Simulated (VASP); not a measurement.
# EuZn2Sb2 (P-3m1) in VASP: single point with LDA

Aim: the single point of EuZn2Sb2 with LDA.

Program: VASP 6.6.1. These are calculated values, not measurements. Logs are shortened: lines on timing, memory, paths and dates and some standing lists are left out, and cuts for length are marked.

## (1) The cell of the first run

Symmetry: P-3m1, No. 164, trigonal system. The conventional cell has a = 4.433 Å, b = 4.433 Å, c = 7.119 Å, α = 90.00°, β = 90.00°, γ = 120.00°. Eu (site symmetry -3m) has 6 Sb at 3.17 Å and 6 Zn at 3.59 Å within 4.2 Å. Zn (site symmetry 3m) has 4 Sb at 2.64 to 2.72 Å and 3 Zn at 3.29 Å and 3 Eu at 3.59 Å within 3.6 Å. Sb (site symmetry 3m) has 4 Zn at 2.64 to 2.72 Å and 3 Eu at 3.17 Å within 3.5 Å.

## (2) Single point, LDA, collinear spin, ferromagnetic start

INCAR reads:

```
PREC = Accurate
ENCUT = 520
EDIFF = 1E-6
ISMEAR = -1
SIGMA = 0.1
LREAL = False
LASPH = True
NELM = 150
ALGO = Normal
ISIF = 2
LWAVE = False
LCHARG = False
ISPIN = 2
MAGMOM = 7 0 0 0 0
LORBIT = 11
LMAXMIX = 6
GGA = CA
NBANDS = 38
```

KPOINTS reads:

```
regular mesh
0
Gamma
  8 8 4
```

POSCAR reads:

```
EuZn2Sb2
1.0
    4.4330706373      0.0000002837      0.0000000000
   -2.2165355644      3.8391516469      0.0000000000
    0.0000000000      0.0000000000      7.1189370084
Eu Zn Sb
1 2 2
Direct
    0.0000000000      0.0000000000      0.0000000000
    0.6666666667      0.3333333333      0.3545932040
    0.3333333333      0.6666666667      0.6454067960
    0.6666666667      0.3333333333      0.7373706490
    0.3333333333      0.6666666667      0.2626293510
```

Potentials or basis: VASP PAW PBE potentials, release 64 (Eu, Zn, Sb).

Command:

```console
> cat potpaw_PBE.64/Eu/POTCAR potpaw_PBE.64/Zn/POTCAR potpaw_PBE.64/Sb/POTCAR > POTCAR
> mpirun -np 1 vasp_std > vasp.out
```

OUTCAR:

```text
PREC = Accurate
   ENCUT = 520
   EDIFF = 1E-6
   ISMEAR = -1
   LREAL = False
   LASPH = True
   NELM = 150
   ISIF = 2
   ISPIN = 2
   LORBIT = 11
   GGA = CA

 ion  position               nearest neighbor table
   1  0.000  0.000  0.000-   4 3.17   5 3.17   4 3.17   5 3.17   4 3.17   5 3.17
   2  0.667  0.333  0.355-   5 2.64   5 2.64   5 2.64   4 2.72
   3  0.333  0.667  0.645-   4 2.64   4 2.64   4 2.64   5 2.72
   4  0.667  0.333  0.737-   3 2.64   3 2.64   3 2.64   2 2.72   1 3.17   1 3.17   1 3.17
   5  0.333  0.667  0.263-   2 2.64   2 2.64   2 2.64   3 2.72   1 3.17   1 3.17   1 3.17

  LATTYP: Found a hexagonal cell.
 ALAT       =     4.4330706373
 C/A-ratio  =     1.6058704205

  Lattice vectors:

 A1 = (   4.4330706373,   0.0000002837,   0.0000000000)
 A2 = (  -2.2165355644,   3.8391516469,   0.0000000000)
 A3 = (   0.0000000000,   0.0000000000,   7.1189370084)

Analysis of symmetry for initial positions (statically):
=====================================================================
 Subroutine PRICEL returns:
 Original cell was already a primitive cell.

 Routine SETGRP: Setting up the symmetry group for a
 hexagonal supercell.

 Subroutine GETGRP returns: Found 12 space group operations
 (whereof 12 operations were pure point group operations)
 out of a pool of 24 trial point group operations.

The static configuration has the point symmetry D_3d.

Analysis of symmetry for dynamics (positions and initial velocities):
=====================================================================
 Subroutine PRICEL returns:
 Original cell was already a primitive cell.

 Routine SETGRP: Setting up the symmetry group for a
 hexagonal supercell.

 Subroutine GETGRP returns: Found 12 space group operations
 (whereof 12 operations were pure point group operations)
 out of a pool of 24 trial point group operations.

The dynamic configuration has the point symmetry D_3d.

Analysis of structural, dynamic, and magnetic symmetry:
=====================================================================
 Subroutine PRICEL returns:
 Original cell was already a primitive cell.

 Routine SETGRP: Setting up the symmetry group for a
 hexagonal supercell.

 Subroutine GETGRP returns: Found 12 space group operations
 (whereof 12 operations were pure point group operations)
 out of a pool of 24 trial point group operations.

The overall configuration has the point symmetry D_3d.

 Subroutine INISYM returns: Found 12 space group operations
 (whereof 12 operations are pure point group operations),
 and found     1 'primitive' translations

----------------------------------------------------------------------------------------

                                     Primitive cell

  volume of cell :     121.1588

  direct lattice vectors                    reciprocal lattice vectors
     4.433070637  0.000000284  0.000000000     0.225577268  0.130237116  0.000000000
    -2.216535564  3.839151647  0.000000000    -0.000000017  0.260474202  0.000000000
     0.000000000  0.000000000  7.118937008     0.000000000  0.000000000  0.140470410

  length of vectors
     4.433070637  4.433070637  7.118937008     0.260474202  0.260474202  0.140470410

  position of ions in fractional coordinates (direct lattice)
     0.000000000  0.000000000  0.000000000
     0.666666667  0.333333333  0.354593204
     0.333333333  0.666666667  0.645406796
     0.666666667  0.333333333  0.737370649
     0.333333333  0.666666667  0.262629351

  ion indices of the primitive-cell ions
   primitive index   ion index
                 1           1
                 2           2
                 3           3
                 4           4
                 5           5

----------------------------------------------------------------------------------------

 KPOINTS: regular mesh

Automatic generation of k-mesh.
 Grid dimensions read from file:
 generate k-points for:    8    8    4

 Generating k-lattice:

  Cartesian coordinates                     Fractional coordinates (reciprocal lattice)
     0.028197158  0.016279639  0.000000000     0.125000000  0.000000000  0.000000000
    -0.000000002  0.032559275  0.000000000     0.000000000  0.125000000  0.000000000
     0.000000000  0.000000000  0.035117602     0.000000000  0.000000000  0.250000000

  Length of vectors
     0.032559275  0.032559275  0.035117602

  Shift w.r.t. Gamma in fractional coordinates (k-lattice)
     0.000000000  0.000000000  0.000000000

 Subroutine IBZKPT returns following result:
 ===========================================

 Found     35 irreducible k-points:

 Following reciprocal coordinates:
            Coordinates               Weight
  0.000000  0.000000  0.000000      1.000000
  0.125000 -0.000000  0.000000      6.000000
  0.250000 -0.000000  0.000000      6.000000
  0.375000 -0.000000  0.000000      6.000000
  0.500000 -0.000000  0.000000      3.000000
  0.125000  0.125000  0.000000      6.000000
[... 16 lines left out ...]
 -0.125000  0.500000  0.250000     12.000000
  0.250000  0.250000  0.250000     12.000000
 [... further k-points ...]
   k-points           NKPTS =     35   k-points in BZ     NKDIM =     35   number of bands    NBANDS=     38
   number of dos      NEDOS =    301   number of ions     NIONS =      5
   total plane-waves  NPLWV =  69984
   dimension x,y,z NGX =    36 NGY =   36 NGZ =   54
   dimension x,y,z NGXF=    72 NGYF=   72 NGZF=  108
   ions per type =               1   2   2
   NGX,Y,Z   is equivalent  to a cutoff of  13.50, 13.50, 12.61 a.u.
   NGXF,Y,Z  is equivalent  to a cutoff of  27.00, 27.00, 25.22 a.u.
 SYSTEM =  unknown system
   PREC   = accura    normal or accurate (medium, high low for compatibility)
   ISTART =      0    job   : 0-new  1-cont  2-samecut
   ICHARG =      2    charge: 1-file 2-atom 10-const
   ISPIN  =      2    spin polarized calculation?
   LNONCOLLINEAR =      F non collinear calculations
   LSORBIT =      F    spin-orbit coupling
   LASPH  =      T    aspherical Exc in radial PAW
   ENCUT  =  520.0 eV  38.22 Ry    6.18 a.u.   8.24  8.24 13.24*2*pi/ulx,y,z
   NELM   =    150;   NELMIN=  2; NELMDL= -5     # of ELM steps
   EDIFF  = 0.1E-05   stopping-criterion for ELM
   LREAL  =      F    real-space projection
[... 7 lines left out ...]
   TEBEG  =    0.0;   TEEND  =   0.0 temperature during run
   PSTRESS=    0.0 pullay stress
   NELECT =      51.0000    total number of electrons
   NUPDOWN=      -1.0000    fix difference up-down
   EMIN   =  10.00;   EMAX   =-10.00  energy-range for DOS
   EFERMI =   0.00;   METHOD = LEGACY
   ISMEAR =    -1;   SIGMA  =   0.10  broadening in eV -4-tet -1-fermi 0-gaus
   EFERMI_NEDOS =   21; number of points for ismear=-14 and -15
   IALGO  =     38    algorithm
   IMIX   =      4    mixing-type and parameters
     AMIX     =   0.40;   BMIX     =  1.00
     AMIX_MAG =   1.60;   BMIX_MAG =  1.00
  volume/ion in A,a.u.               =      24.23       163.52
  Fermi-wavevector in a.u.,A,eV,Ry     =   1.226911  2.318526 20.481007  1.505312
  Thomas-Fermi vector in A             =   2.361894
   LORBIT       =     11    0 simple, 1 ext, 2 COOP (PROOUT), +10 PAW based schemes
   GGA     = CA    functional components
   LHFCALC =     F    Hartree Fock is set to
   AEXX    =    0.0000 exact exchange contribution
   IVDW    =     0    specifies the selected vdW correction
   LEPSILON=     F    determine dielectric tensor
   LRPA    =     F    only Hartree local field effects (RPA)
 spin polarized calculation
  energy-cutoff  :      520.00
  volume of cell :      121.16
 maximum number of plane-waves:      3286
 NGX is ok and might be reduce to    36
   NGX = 17   NGY = 17   NGZ = 27

 number of electron      50.9999980 magnetization       6.8824001

 Free energy of the ion-electron system (eV)
  ---------------------------------------------------
  ext. energy  EPLUGINS =         0.00000000
  ---------------------------------------------------
  free energy    TOTEN  =       -27.28834829 eV

  energy without entropy =      -27.20702239  energy(sigma->0) =      -27.24768534

 E-fermi :   4.9618     XC(G=0): -10.3741

 val. band max:        4.9391728628   @ k =   0.3750  -0.0000   0.2500
 cond. band min:       4.9714534819   @ k =   0.5000  -0.0000   0.2500
 fundamental gap:      0.0322806191
 Fermi energy:         4.9617833713

 spin component 1

 k-point     1 :       0.0000    0.0000    0.0000
  band No.  band energies     occupation
      1     -36.2707      1.00000
      2     -15.3070      1.00000
      3     -15.1670      1.00000
      4     -15.1670      1.00000
      5      -6.4894      1.00000
      6      -5.0759      1.00000
[... 29 lines left out ...]
     36       7.3825      0.00000
     37       8.2556      0.00000
[... 918 lines left out ...]
     36       9.0568      0.00000
     37       9.4123      0.00000

 [... further k-points ...]

 spin component 2

 k-point     1 :       0.0000    0.0000    0.0000
  band No.  band energies     occupation
      1     -33.5017      1.00000
      2     -13.2983      1.00000
      3     -13.1092      1.00000
      4     -13.1092      1.00000
      5      -6.4619      1.00000
      6      -5.0124      1.00000
[... 29 lines left out ...]
     36       9.1219      0.00000
     37       9.2046      0.00000
[... 918 lines left out ...]
     36       9.5917      0.00000
     37       9.8618      0.00000

 [... further k-points ...]

 [bands above 37 left out]

------------------------ aborting loop because EDIFF is reached ----------------------------------------

  FORCE on cell =-STRESS in cart. coord.  units (eV):
  Direction    XX          YY          ZZ          XY          YZ          ZX
  --------------------------------------------------------------------------------------
  -------------------------------------------------------------------------------------
  Total        0.2772098      0.2772098      0.1501612     -0.0000000     -0.0000000     -0.0000000
  in kB        3.6657609      3.6657609      1.9856986     -0.0000000     -0.0000000     -0.0000000
  external PRESSURE =       3.1057401 kB  Pullay stress =       0.0000000 kB

 VOLUME and BASIS-vectors are now :
 -----------------------------------------------------------------------------
  energy-cutoff  :      520.00
  volume of cell :      121.16
      direct lattice vectors                 reciprocal lattice vectors
     4.433070637  0.000000284  0.000000000     0.225577268  0.130237116  0.000000000
    -2.216535564  3.839151647  0.000000000    -0.000000017  0.260474202  0.000000000
     0.000000000  0.000000000  7.118937008     0.000000000  0.000000000  0.140470410

 POSITION                                       TOTAL-FORCE (eV/Angst)
 -----------------------------------------------------------------------------------
      0.00000      0.00000      0.00000         0.000000     -0.000000      0.000000
      2.21654      1.27972      2.52433         0.000000     -0.000000     -0.023095
     -0.00000      2.55943      4.59461        -0.000000     -0.000000      0.023095
      2.21654      1.27972      5.24930        -0.000000     -0.000000      0.034011
     -0.00000      2.55943      1.86964         0.000000      0.000000     -0.034011
 -----------------------------------------------------------------------------------
    total drift:                               -0.000000     -0.000000      0.000000

  FREE ENERGIE OF THE ION-ELECTRON SYSTEM (eV)
  ---------------------------------------------------
  free  energy   TOTEN  =       -27.2883482945 eV

  energy  without entropy=      -27.2070223881  energy(sigma->0) =      -27.24768534

 total charge

# of ion       s       p       d       f       tot
--------------------------------------------------
    1        2.029   5.684   0.405   6.607  14.726
    2        0.597   0.451   9.753   0.000  10.801
    3        0.597   0.451   9.753   0.000  10.801
    4        1.127   1.422   0.028   0.000   2.577
    5        1.127   1.422   0.028   0.000   2.577
--------------------------------------------------
tot          5.477   9.431  19.966   6.607  41.482

 magnetization (x)

# of ion       s       p       d       f       tot
--------------------------------------------------
    1       -0.006  -0.085   0.081   6.570   6.560
    2        0.002  -0.002   0.000   0.000   0.000
    3        0.002  -0.002   0.000   0.000   0.000
    4       -0.004  -0.019   0.004   0.000  -0.019
    5       -0.004  -0.019   0.004   0.000  -0.019
--------------------------------------------------
tot         -0.010  -0.128   0.089   6.570   6.522
```

Run time: 6.1 min. Hardware: 1 thread of Intel Xeon Platinum 8488C (Sapphire Rapids), shared host; peak memory 0.4 GiB.

Results:

```yaml
Free_energy: -27.2883 eV
Pressure: 0.3 GPa
Largest_force: 0.034 eV/Å
Net_moment: 6.88 μB per cell
Site_moments: Eu +6.56; Zn +0.00; Sb -0.02 μB
Valence_electrons_inside_the_program's_atomic_spheres: Eu 14.73; Zn 10.80; Sb 2.58
```

Forces on the atoms (eV/Å):
```
Eu   0.000  0.000  0.000
Zn   0.000  0.000 -0.023
Zn   0.000  0.000  0.023
Sb   0.000  0.000  0.034
Sb   0.000  0.000 -0.034
```

Caveat: the PAW data sets were made with another functional, which shifts forces and pressure a little; spin-orbit coupling is left out, which moves the levels of the heavy elements; a cell with one magnetic atom can't hold antiferromagnetic order, which such compounds often take; semilocal functionals describe open f shells poorly, which spoils levels, moments and volumes. The state reached can hang on the start; a lower one may exist.
